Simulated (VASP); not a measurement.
# LaFePO with LDA + U: from relaxation to properties, part 2 of 2

Aim: relax LaFePO with LDA + U, compute its properties on that cell and hold them against experiment. The start is a computed cell from the Materials Project.

VASP 6.6.1; LDA, DFT+U (Fe d 4 eV), spin-polarised from a ferromagnetic start; plane waves and PAW (La, Fe, P, O).

Still holding for the runs below: The magnetic state follows from one typed start and may not be the lowest.

So far, moment of the cell, from the last line of the log (μB): 7.06 in steps 2, 3 and 4. The relaxed cell has a = 3.904, c = 8.780 Å (conventional setting).

### 5. Band structure (LDA + U)

Levels along the symmetry lines show where the bands peak and cross; KPOINTS_OPT computes them in the converged potential.

File INCAR:

```
SYSTEM = LaFePO
PREC = Accurate
ENCUT = 520
EDIFF = 1E-06
NELM = 150
ISMEAR = 0
SIGMA = 0.05
LREAL = .FALSE.
ALGO = Normal
GGA = CA
NBANDS = 58
ISPIN = 2
MAGMOM = 0.025 0.025 3.309 3.309 0.05 0.05 0.009 0.009
LDAU = .TRUE.
LDAUTYPE = 2
LDAUL = -1 2 -1 -1
LDAUU = 0 4 0 0
LDAUJ = 0 0 0 0
LDAUPRINT = 1
LASPH = .TRUE.
LMAXMIX = 6
AMIX = 0.2
BMIX = 1E-04
AMIX_MAG = 0.8
BMIX_MAG = 1E-04
LORBIT = 11
LWAVE = .FALSE.
LCHARG = .FALSE.
KPAR = 4
```

File POSCAR:

```
LaFePO
1.0
    3.9038627158      0.0000000000      0.0000000000
    0.0000000000      3.9038627158      0.0000000000
    0.0000000000      0.0000000000      8.7800194963
La Fe P O
2 2 2 2
Direct
    0.5000000000      0.0000000000      0.1429664448
    0.0000000000      0.5000000000      0.8570335552
    0.0000000000      0.0000000000      0.5000000000
    0.5000000000      0.5000000000      0.5000000000
    0.5000000000      0.0000000000      0.6573597739
    0.0000000000      0.5000000000      0.3426402261
    0.0000000000      0.0000000000      0.0000000000
    0.5000000000      0.5000000000      0.0000000000
```

File KPOINTS:

```
Automatic mesh
0
Gamma
6 6 3
0 0 0
```

File KPOINTS_OPT:

```
Line mode
12
Line-mode
Reciprocal
  0.00000000   0.00000000   0.00000000 GAMMA
  0.00000000   0.50000000   0.00000000 X

  0.00000000   0.50000000   0.00000000 X
  0.50000000   0.50000000   0.00000000 M

  0.50000000   0.50000000   0.00000000 M
  0.00000000   0.00000000   0.00000000 GAMMA

  0.00000000   0.00000000   0.00000000 GAMMA
  0.00000000   0.00000000   0.50000000 Z

  0.00000000   0.00000000   0.50000000 Z
  0.00000000   0.50000000   0.50000000 R

  0.00000000   0.50000000   0.50000000 R
  0.50000000   0.50000000   0.50000000 A

  0.50000000   0.50000000   0.50000000 A
  0.00000000   0.00000000   0.50000000 Z

  0.00000000   0.50000000   0.00000000 X
  0.00000000   0.50000000   0.50000000 R

  0.50000000   0.50000000   0.00000000 M
  0.50000000   0.50000000   0.50000000 A
```

PAW data sets: La, Fe, P and O (LDA family, release 64).

Started as:

```console
> mpirun -np 4 vasp_std
```

The job ended after 7.6 min (4 MPI ranks of Intel Xeon Platinum 8488C (Sapphire Rapids), shared host; peak memory 2.2 GiB; 30 min of CPU time).

Spin-orbit coupling is off here; with elements this heavy it splits and shifts levels by tenths of an eV or more.

Numbers from this step:

```yaml
scf_cycles: 41
bands: 58
fermi_energy: 7.255 eV
pressure: 0.01119 GPa
moment_of_the_cell_from_the_last_line_of_the_log: 7.062 μB
```

Spin up. Electronic bands along the path, in eV, zero at the Fermi level; # counts the bands kept:

| point | #19 | #20 | #21 | #22 | #23 | #24 | #25 | #26 |
| --- | --- | --- | --- | --- | --- | --- | --- | --- |
| Γ | -1.65 | 0.20 | 0.84 | 0.84 | 1.65 | 2.25 | 2.42 | 3.24 |
| 0.55 of the way | -0.92 | -0.73 | -0.19 | 0.53 | 2.27 | 2.78 | 3.06 | 3.24 |
| X | -0.64 | -0.64 | -0.15 | -0.15 | 2.63 | 2.63 | 2.85 | 2.85 |
| 0.55 of the way | -1.67 | -1.67 | -1.11 | -1.11 | 2.60 | 2.60 | 3.20 | 3.20 |
| M | -2.34 | -2.34 | -2.22 | -2.22 | 2.89 | 2.89 | 3.05 | 3.05 |
| 0.45 of the way | -2.07 | -1.26 | -0.74 | -0.58 | 2.59 | 2.88 | 3.07 | 3.23 |
| Γ | -1.65 | 0.20 | 0.84 | 0.84 | 1.65 | 2.25 | 2.42 | 3.24 |
| 0.45 of the way | -1.59 | -0.08 | 0.79 | 0.79 | 1.65 | 2.23 | 2.44 | 3.24 |
| Z | -1.52 | -0.53 | 0.72 | 0.72 | 1.65 | 2.19 | 2.48 | 3.24 |
| 0.45 of the way | -0.95 | -0.34 | -0.16 | 0.45 | 2.26 | 2.58 | 3.18 | 3.25 |
| R | -0.56 | -0.56 | -0.10 | -0.10 | 2.63 | 2.63 | 2.87 | 2.87 |
| 0.45 of the way | -1.52 | -1.52 | -1.06 | -1.06 | 2.85 | 2.85 | 3.25 | 3.25 |
| A | -2.22 | -2.22 | -2.15 | -2.15 | 2.92 | 2.92 | 3.19 | 3.19 |
| 0.45 of the way | -1.93 | -1.26 | -0.61 | -0.46 | 2.48 | 2.99 | 3.19 | 3.25 |
| Z | -1.52 | -0.53 | 0.72 | 0.72 | 1.65 | 2.19 | 2.48 | 3.24 |
| jump to X | -0.64 | -0.64 | -0.15 | -0.15 | 2.63 | 2.63 | 2.85 | 2.85 |
| 0.45 of the way | -0.61 | -0.61 | -0.13 | -0.13 | 2.63 | 2.63 | 2.86 | 2.86 |
| R | -0.56 | -0.56 | -0.10 | -0.10 | 2.63 | 2.63 | 2.87 | 2.87 |
| jump to M | -2.34 | -2.34 | -2.22 | -2.22 | 2.89 | 2.89 | 3.05 | 3.05 |
| 0.45 of the way | -2.33 | -2.33 | -2.22 | -2.22 | 2.90 | 2.90 | 3.10 | 3.10 |
| A | -2.22 | -2.22 | -2.15 | -2.15 | 2.92 | 2.92 | 3.19 | 3.19 |

Of the projections kept (La, Fe, P, O), the largest for each band there; the rest of the weight can lie on other orbitals:

| point | #19 | #20 | #21 | #22 | #23 | #24 | #25 | #26 |
| --- | --- | --- | --- | --- | --- | --- | --- | --- |
| Γ | Fe 0.45 | P 0.43 | P 0.52 | P 0.52 | La 0.71 | La 0.84 | Fe 0.50 | La 1.00 |
| X | Fe 0.42 | Fe 0.42 | P 0.48 | P 0.48 | La 0.87 | La 0.87 | La 0.75 | La 0.75 |
| M | Fe 0.84 | Fe 0.84 | O 0.52 | O 0.52 | La 0.56 | La 0.56 | La 0.94 | La 0.94 |
| Γ | Fe 0.45 | P 0.43 | P 0.52 | P 0.52 | La 0.71 | La 0.84 | Fe 0.50 | La 1.00 |
| Z | Fe 0.37 | P 0.46 | P 0.53 | P 0.53 | La 0.87 | La 0.68 | Fe 0.48 | La 1.00 |
| R | Fe 0.43 | Fe 0.43 | P 0.47 | P 0.47 | La 0.90 | La 0.90 | La 0.78 | La 0.78 |

Spin down. The electronic bands at the labelled points (eV, zero at the Fermi level; # counts the bands kept):

| point | #11 | #12 | #13 | #14 | #15 | #16 | #17 | #18 |
| --- | --- | --- | --- | --- | --- | --- | --- | --- |
| Γ | -2.20 | -2.02 | -2.02 | 0.18 | 0.61 | 0.75 | 0.84 | 1.19 |
| 0.55 of the way | -2.16 | -2.11 | -1.63 | 0.12 | 0.18 | 0.68 | 0.78 | 1.27 |
| X | -2.18 | -2.18 | -0.76 | -0.76 | 0.31 | 0.31 | 0.91 | 0.91 |
| 0.55 of the way | -1.93 | -1.93 | -1.04 | -1.04 | -0.31 | -0.31 | 0.91 | 0.91 |
| M | -2.26 | -2.26 | -0.89 | -0.89 | -0.80 | -0.80 | 0.96 | 0.96 |
| 0.45 of the way | -2.01 | -1.85 | -1.59 | -0.47 | -0.28 | 0.18 | 0.81 | 1.08 |
| Γ | -2.20 | -2.02 | -2.02 | 0.18 | 0.61 | 0.75 | 0.84 | 1.19 |
| 0.45 of the way | -2.29 | -1.91 | -1.91 | 0.26 | 0.54 | 0.75 | 0.77 | 1.19 |
| Z | -2.29 | -1.83 | -1.83 | 0.38 | 0.40 | 0.73 | 0.75 | 1.19 |
| 0.45 of the way | -2.07 | -1.85 | -1.82 | 0.12 | 0.33 | 0.64 | 0.72 | 1.40 |
| R | -2.26 | -2.26 | -0.80 | -0.80 | 0.28 | 0.28 | 0.89 | 0.89 |
| 0.45 of the way | -2.22 | -2.22 | -0.98 | -0.98 | -0.12 | -0.12 | 0.89 | 0.89 |
| A | -1.96 | -1.96 | -0.96 | -0.96 | -0.88 | -0.88 | 0.96 | 0.96 |
| 0.45 of the way | -2.21 | -1.68 | -1.58 | -0.41 | -0.29 | 0.24 | 0.80 | 1.08 |
| Z | -2.29 | -1.83 | -1.83 | 0.38 | 0.40 | 0.73 | 0.75 | 1.19 |
| jump to X | -2.18 | -2.18 | -0.76 | -0.76 | 0.31 | 0.31 | 0.91 | 0.91 |
| 0.45 of the way | -2.21 | -2.21 | -0.77 | -0.77 | 0.30 | 0.30 | 0.90 | 0.90 |
| R | -2.26 | -2.26 | -0.80 | -0.80 | 0.28 | 0.28 | 0.89 | 0.89 |
| jump to M | -2.26 | -2.26 | -0.89 | -0.89 | -0.80 | -0.80 | 0.96 | 0.96 |
| 0.45 of the way | -2.14 | -2.14 | -0.89 | -0.89 | -0.86 | -0.86 | 0.96 | 0.96 |
| A | -1.96 | -1.96 | -0.96 | -0.96 | -0.88 | -0.88 | 0.96 | 0.96 |

Of the projections kept (La, Fe, P, O), the largest for each band there; the rest of the weight can lie on other orbitals:

| point | #11 | #12 | #13 | #14 | #15 | #16 | #17 | #18 |
| --- | --- | --- | --- | --- | --- | --- | --- | --- |
| Γ | O 0.43 | P 0.51 | P 0.51 | Fe 0.85 | Fe 0.89 | Fe 1.00 | La 0.28 | Fe 0.96 |
| X | Fe 0.33 | Fe 0.33 | Fe 0.92 | Fe 0.92 | Fe 0.90 | Fe 0.90 | Fe 0.97 | Fe 0.97 |
| M | P 0.50 | P 0.50 | Fe 0.92 | Fe 0.92 | Fe 0.83 | Fe 0.83 | Fe 1.00 | Fe 1.00 |
| Γ | O 0.43 | P 0.51 | P 0.51 | Fe 0.85 | Fe 0.89 | Fe 1.00 | La 0.28 | Fe 0.96 |
| Z | Fe 1.00 | P 0.35 | P 0.35 | Fe 0.90 | Fe 0.44 | Fe 0.81 | Fe 1.00 | Fe 0.95 |
| R | Fe 0.41 | Fe 0.41 | Fe 0.93 | Fe 0.93 | Fe 0.91 | Fe 0.91 | Fe 0.97 | Fe 0.97 |

There is no gap at this level.

### 6. Total and projected DOS (LDA + U)

A density of states needs more k-points than a total energy; ISMEAR = -5 takes tetrahedra, and LORBIT projects the states on the PAW spheres. The mesh is finer than in the run before.

Changes to INCAR since step 5:

```diff
@@ -5,3 +5,3 @@
 NELM = 150
-ISMEAR = 0
+ISMEAR = -5
 SIGMA = 0.05
@@ -29 +29,2 @@
 KPAR = 4
+NEDOS = 2001
```

POSCAR is that of step 5.

File KPOINTS:

```
Automatic mesh
0
Gamma
9 9 4
0 0 0
```

Started as:

```console
> mpirun -np 4 vasp_std
```

Elapsed: 5.5 min, on 4 MPI ranks; peak memory 2.4 GiB; 22 min of CPU time.

With tetrahedra the forces and stress of a metal are not exact derivatives of the energy.

Numbers from this step:

```
SCF cycles                                        : 25
irreducible k-points                              : 45
free energy (TOTEN)                               : -61.7313 eV
Fermi energy                                      : 7.256 eV
pressure                                          : -0.3217 GPa
moment of the cell, from the last line of the log : 7.015 μB
DOS at the Fermi level                            : 3.265 states/eV/cell
```

The density of states has structure finer than the step of the table below, so its rows give means over 0.5 eV, whole bins alone (the curve runs from -12.0 to 3.19 eV). Peaks (eV: height): total down -9.72: 8.00, -3.91: 6.21, -2.61: 6.65, -2.18: 6.39; total up -10.24: 7.34, -4.87: 7.80, -4.52: 7.49, -4.09: 7.06; Fe d up -5.30: 4.70, -5.04: 5.43, -4.87: 5.96, -4.52: 5.82; Fe d down 0.68: 3.93, 0.94: 4.37, 1.37: 3.95, 1.89: 3.62; O p up -4.09: 2.60, -2.96: 1.54, -2.44: 2.86.

States under -12.0 eV and over 3.2 eV are left out. The density of states by energy, zero at the Fermi level; means over each step; 7 of 20 lines; values in states/eV/cell:

| energy (eV) | total down | total up | Fe d up | Fe d down | O p up | O p down | P p up |
| --- | --- | --- | --- | --- | --- | --- | --- |
| -11.5 | 0 | 0.0304 | 2.5e-4 | 0 | 5.8e-5 | 0 | 2.7e-4 |
| -11.0 | 0.350 | 0.724 | 0.0157 | 0.00159 | 0.00181 | 7.9e-4 | 0.00628 |
| -10.5 | 0.723 | 1.57 | 0.120 | 0.00928 | 0.00288 | 0.00190 | 0.00999 |
| -10.0 | 1.87 | 1.66 | 0.180 | 0.0584 | 0.00234 | 0.00353 | 0.00738 |
| -9.5 | 1.05 | 0 | 0 | 0.0398 | 0 | 0.00205 | 0 |
| -9.0 | 0 | 0 | 0 | 0 | 0 | 0 | 0 |
| -8.5 | 0 | 0 | 0 | 0 | 0 | 0 | 0 |
| -8.0 | 0 | 0 | 0 | 0 | 0 | 0 | 0 |
| -7.5 | 0 | 0 | 0 | 0 | 0 | 0 | 0 |
| -7.0 | 0 | 0 | 0 | 0 | 0 | 0 | 0 |
| -6.5 | 0 | 0.0731 | 0.0440 | 0 | 0.00104 | 0 | 0.00460 |
| -6.0 | 0 | 3.83 | 2.41 | 0 | 0.0303 | 0 | 0.275 |
| -5.5 | 5.2e-4 | 5.13 | 3.90 | 1.0e-5 | 0.0338 | 1.4e-4 | 0.241 |
| -5.0 | 1.06 | 6.15 | 4.76 | 0.0819 | 0.127 | 0.135 | 0.205 |
| -4.5 | 2.86 | 5.20 | 3.48 | 0.122 | 0.541 | 0.637 | 0.0939 |
| -4.0 | 4.96 | 5.57 | 1.18 | 0.138 | 1.99 | 1.95 | 0.0851 |
| -3.5 | 2.89 | 3.41 | 0.576 | 0.150 | 1.17 | 1.11 | 0.164 |
| -3.0 | 3.91 | 3.64 | 0.366 | 0.343 | 1.23 | 1.08 | 0.289 |
| -2.5 | 4.56 | 2.75 | 0.243 | 0.845 | 1.22 | 1.00 | 0.142 |
| -2.0 | 4.06 | 1.19 | 0.261 | 0.912 | 0.175 | 0.711 | 0.179 |
| -1.5 | 0.900 | 1.51 | 0.309 | 0.614 | 0.108 | 0.0264 | 0.302 |
| -1.0 | 1.25 | 1.73 | 0.332 | 0.885 | 0.0798 | 0.0141 | 0.392 |
| -0.5 | 1.58 | 2.03 | 0.380 | 1.10 | 0.0632 | 0.0169 | 0.504 |
| 0.0 | 2.27 | 1.21 | 0.218 | 1.51 | 0.0389 | 0.0305 | 0.326 |
| 0.5 | 2.56 | 0.491 | 0.0986 | 1.86 | 0.0108 | 0.0242 | 0.148 |
| 1.0 | 2.74 | 0.0222 | 0.00457 | 2.23 | 5.4e-4 | 0.0124 | 0.00713 |
| 1.5 | 3.98 | 0.00742 | 3.4e-4 | 2.62 | 0 | 0.0372 | 8.4e-5 |
| 2.0 | 3.87 | 0.225 | 0.0121 | 2.39 | 0.00243 | 0.0328 | 0.00438 |
| 2.5 | 0.488 | 2.20 | 0.127 | 0.217 | 0.0527 | 0.00499 | 0.0435 |

The finer mesh and the other smearing move the Fermi level by +0.00 eV from the 6×6×3 run, a small shift, which tests the Fermi level alone. Of the states within 0.3 eV of the Fermi level, the largest shares in the PAW spheres are Fe d 49 % and P p 12 %. The rest lies in smaller channels or between the spheres.

### 7. Zone-centre phonons (LDA + U)

Zone-centre modes test whether the atoms sit at a minimum within this cell. IBRION = 6 takes the force constants from differences of forces between displaced cells, so the forces must be tight.

Changes to INCAR since step 6:

```diff
@@ -3,6 +3,6 @@
 ENCUT = 520
-EDIFF = 1E-06
+EDIFF = 1E-08
 NELM = 150
-ISMEAR = -5
-SIGMA = 0.05
+ISMEAR = 1
+SIGMA = 0.2
 LREAL = .FALSE.
@@ -10,3 +10,3 @@
 GGA = CA
-NBANDS = 58
+NBANDS = 46
 ISPIN = 2
@@ -29,2 +29,6 @@
 KPAR = 4
-NEDOS = 2001
+IBRION = 6
+NFREE = 2
+POTIM = 0.015
+ISIF = 2
+NSW = 1
```

POSCAR is that of step 6.

File KPOINTS:

```
Automatic mesh
0
Gamma
8 8 4
0 0 0
```

Started as:

```console
> mpirun -np 4 vasp_std
```

The job ended after 2.2 h (4 MPI ranks; peak memory 5.5 GiB).

The run was stopped at its time limit, by a STOPCAR file.

More ranks or a longer limit would be the way on.

### 8. Results

```
relaxed volume                            : 16.73 Å³/atom
relaxed conventional cell a, b, c         : 3.904, 3.904, 8.780 Å
space group after relaxing, within 0.02 Å : P4/nmm (No. 129)
moment of the cell (9×9×4 mesh)           : 7.02 μB
largest site moment (9×9×4 mesh)          : 3.30 μB on Fe3
band gap                                  : none, a metal
DOS at the Fermi level                    : 3.27 states/eV/cell
```

**Reading.** With LDA + U, LaFePO relaxes to 16.73 Å³/atom in space group P4/nmm, comes out as a metal and keeps moments of up to 3.30 μB (9×9×4 mesh). Not obtained: zone-centre phonons (LDA + U), because the run hit its time limit. Band structure (LDA + U), spin up: Of the bands kept, 3 cross the Fermi level on this path. Band structure (LDA + U), spin down: Of the bands kept, 3 cross the Fermi level on this path. Spin-orbit coupling is left out, and with elements this heavy it would split and shift bands near the Fermi level. The k-sampling is coarse for a metal, so the Fermi level, moments, pressures and the shape of the cell carry errors. Only the typed magnetic starts were tried, so the magnetic ground state may differ and with it the other results. No search among competing phases was made, and a listed structure need not be the one stable at ambient conditions. All values are for a static lattice at zero temperature.

Comparison with the measured values:

```
              quantity  measured      LDA, DFT+U
lattice constant a (Å)    3.9646  3.904 (-1.5 %)
lattice constant c (Å)    8.5187  8.780 (+3.1 %)
```

Measured values from arxiv:1302.5057 (2013).

**Verdict.** The lattice constant a is off by -1.5 %. The lattice constant c is off by +3.1 %. The magnetic state of these runs (an ordered one) need not be that of the sample, so the match is not graded. For lattice constants the calculation has a static lattice, without zero-point motion or thermal expansion (measured at up to 300 K).

[Lines on the potential files, build, host, timing and source positions are cut from VASP's logs without a mark.]

[Logs are printed without paths, hosts, clocks, repeated set-up lines and the standing remarks that a program may print on its own settings, such as how far it seeks lower states.]

[Hosts, paths, dates, database ids (printed as entryN), source tags and the programs' standing remarks are cut or masked in the printed files.]

[A measured line is paired with the nearest computed mode of its activity, which favours agreement.]

[In band tables of VASP the shares of atoms and orbitals are scaled to a sum of 1 inside the atoms' spheres.]
